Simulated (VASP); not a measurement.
# Si (Ia-3) in VASP: further runs, part 2 of 2

VASP 6.6.1. Earlier steps stand in the parts before.

**3. Single point, PBE**

Contents of INCAR:

```
  ALGO = Normal
  EDIFF = 1E-6
  ENCUT = 520
  GGA = PE
  ISIF = 2
  ISMEAR = 1
  LASPH = T
  LCHARG = F
  LREAL = F
  LWAVE = F
  NBANDS = 26
  NELM = 80
  PREC = Accurate
  SIGMA = 0.1
```

Contents of KPOINTS:

```
k-points
0
Gamma
  8 8 8
```

Contents of POSCAR:

```
Si
1.0
   -3.3109000000      3.3109000000      3.3109000000
    3.3109000000     -3.3109000000      3.3109000000
    3.3109000000      3.3109000000     -3.3109000000
Si
8
Direct
    0.2060000000      0.2060000000      0.2060000000
    0.5000000000      0.0000000000      0.2940000000
    0.2940000000      0.5000000000      0.0000000000
    0.0000000000      0.2940000000      0.5000000000
    0.7940000000      0.7940000000      0.7940000000
    0.5000000000      0.0000000000      0.7060000000
    0.7060000000      0.5000000000      0.0000000000
    0.0000000000      0.7060000000      0.5000000000
```

Potentials or basis: VASP PAW PBE potentials, release 64 (Si).

Started as:

```sh
> cat potpaw_PBE.64/Si/POTCAR > POTCAR
> mpirun -np 1 vasp_std > vasp.out
```

OUTCAR:

```text
EDIFF = 1E-6
   ENCUT = 520
   GGA = PE
   ISIF = 2
   ISMEAR = 1
   LASPH = T
   LREAL = F
   NELM = 80
   PREC = Accurate

 ion  position               nearest neighbor table
   1  0.206  0.206  0.206-   5 2.36   3 2.38   4 2.38   2 2.38
   2  0.500  0.000  0.294-   6 2.36   4 2.38   1 2.38   3 2.38
   3  0.294  0.500  0.000-   7 2.36   2 2.38   1 2.38   4 2.38
   4  0.000  0.294  0.500-   8 2.36   2 2.38   1 2.38   3 2.38
   5  0.794  0.794  0.794-   1 2.36   6 2.38   7 2.38   8 2.38
   6  0.500  0.000  0.706-   2 2.36   8 2.38   7 2.38   5 2.38
   7  0.706  0.500  0.000-   3 2.36   5 2.38   8 2.38   6 2.38
[... 911 lines left out ...]
  Total        0.8065801      0.8065801      0.8065801      0.0000000      0.0000000      0.0000000
  in kB        8.9014330      8.9014330      8.9014330      0.0000000      0.0000000      0.0000000
  external PRESSURE =       8.9014330 kB  Pullay stress =       0.0000000 kB

 VOLUME and BASIS-vectors are now :
 -----------------------------------------------------------------------------
  energy-cutoff  :      520.00
  volume of cell :      145.18
      direct lattice vectors                 reciprocal lattice vectors
    -3.310900000  3.310900000  3.310900000     0.000000000  0.151016340  0.151016340
     3.310900000 -3.310900000  3.310900000     0.151016340  0.000000000  0.151016340
     3.310900000  3.310900000 -3.310900000     0.151016340  0.151016340  0.000000000

 POSITION                                       TOTAL-FORCE (eV/Angst)
 -----------------------------------------------------------------------------------
      0.68205      0.68205      0.68205        -0.111976     -0.111976     -0.111976
     -0.68205      2.62885      0.68205         0.111976      0.111976     -0.111976
      0.68205     -0.68205      2.62885        -0.111976      0.111976      0.111976
      2.62885      0.68205     -0.68205         0.111976     -0.111976      0.111976
      2.62885      2.62885      2.62885         0.111976      0.111976      0.111976
      0.68205      3.99295     -0.68205        -0.111976     -0.111976      0.111976
     -0.68205      0.68205      3.99295         0.111976     -0.111976     -0.111976
      3.99295     -0.68205      0.68205        -0.111976      0.111976     -0.111976
 -----------------------------------------------------------------------------------
    total drift:                               -0.000000     -0.000000      0.000000

  FREE ENERGIE OF THE ION-ELECTRON SYSTEM (eV)
  ---------------------------------------------------
  free  energy   TOTEN  =       -42.1118251989 eV

  energy  without entropy=      -42.1122879955  energy(sigma->0) =      -42.11197946
```

OSZICAR:

```text
N       E                     dE             d eps       ncg     rms          rms(c)
DAV:   1     0.583808866318E+02    0.58381E+02   -0.12105E+04  1820   0.102E+03
DAV:   2    -0.379132554333E+02   -0.96294E+02   -0.87990E+02  2274   0.145E+02
DAV:   3    -0.426447898387E+02   -0.47315E+01   -0.45972E+01  2452   0.286E+01
DAV:   4    -0.427179393781E+02   -0.73150E-01   -0.72921E-01  2256   0.437E+00
DAV:   5    -0.427192212086E+02   -0.12818E-02   -0.12807E-02  2414   0.536E-01    0.938E+00
DAV:   6    -0.422552536248E+02    0.46397E+00   -0.31659E-01  2270   0.238E+00    0.558E+00
DAV:   7    -0.421159245881E+02    0.13933E+00   -0.42633E-01  2298   0.271E+00    0.669E-01
DAV:   8    -0.421117573839E+02    0.41672E-02   -0.64870E-02  2150   0.121E+00    0.340E-01
DAV:   9    -0.421120939222E+02   -0.33654E-03   -0.27599E-03  2292   0.291E-01    0.171E-01
DAV:  10    -0.421118518016E+02    0.24212E-03   -0.44153E-04  2274   0.105E-01    0.583E-02
DAV:  11    -0.421118267146E+02    0.25087E-04   -0.22413E-04  2260   0.630E-02    0.281E-02
DAV:  12    -0.421118260246E+02    0.68995E-06   -0.28357E-05  2140   0.251E-02    0.171E-02
DAV:  13    -0.421118251989E+02    0.82577E-06   -0.12049E-06  1316   0.530E-03
   1 F= -.42111825E+02 E0= -.42111979E+02  d E =0.462797E-03
```

It took 76 s on 1 thread of Intel Xeon 6975P-C (Granite Rapids), shared host; peak memory 0.34 GiB.

Results:

- Free energy: -42.1118 eV
- Pressure: 0.9 GPa
- Largest force: 0.194 eV/Å
- Band gap on the k mesh: zero (bands 16 and 17 overlap by 0.21 eV)

Forces in eV/Å, atoms in the order of the input:
```
Si  -0.112 -0.112 -0.112
Si   0.112  0.112 -0.112
Si  -0.112  0.112  0.112
Si   0.112 -0.112  0.112
Si   0.112  0.112  0.112
Si  -0.112 -0.112  0.112
Si   0.112 -0.112 -0.112
Si  -0.112  0.112 -0.112
```

Levels at points of the mesh, in eV from the Fermi level:
```
           k point  band 13  band 14  band 15  band 16  band 17  band 18  band 19  band 20
(0.00, 0.00, 0.00)    -4.16    -1.52    -1.52    -0.81     1.73     1.73     1.73     3.73
(0.50, 0.00, 0.00)    -2.13    -2.13    -1.34    -1.34     0.34     0.34     1.99     1.99
(0.50, 0.50, 0.50)    -2.67    -0.72     0.21     0.21     0.21     2.83     2.83     2.83
```

Caveat: semilocal functionals underestimate gaps, so a narrow gap can read as zero.
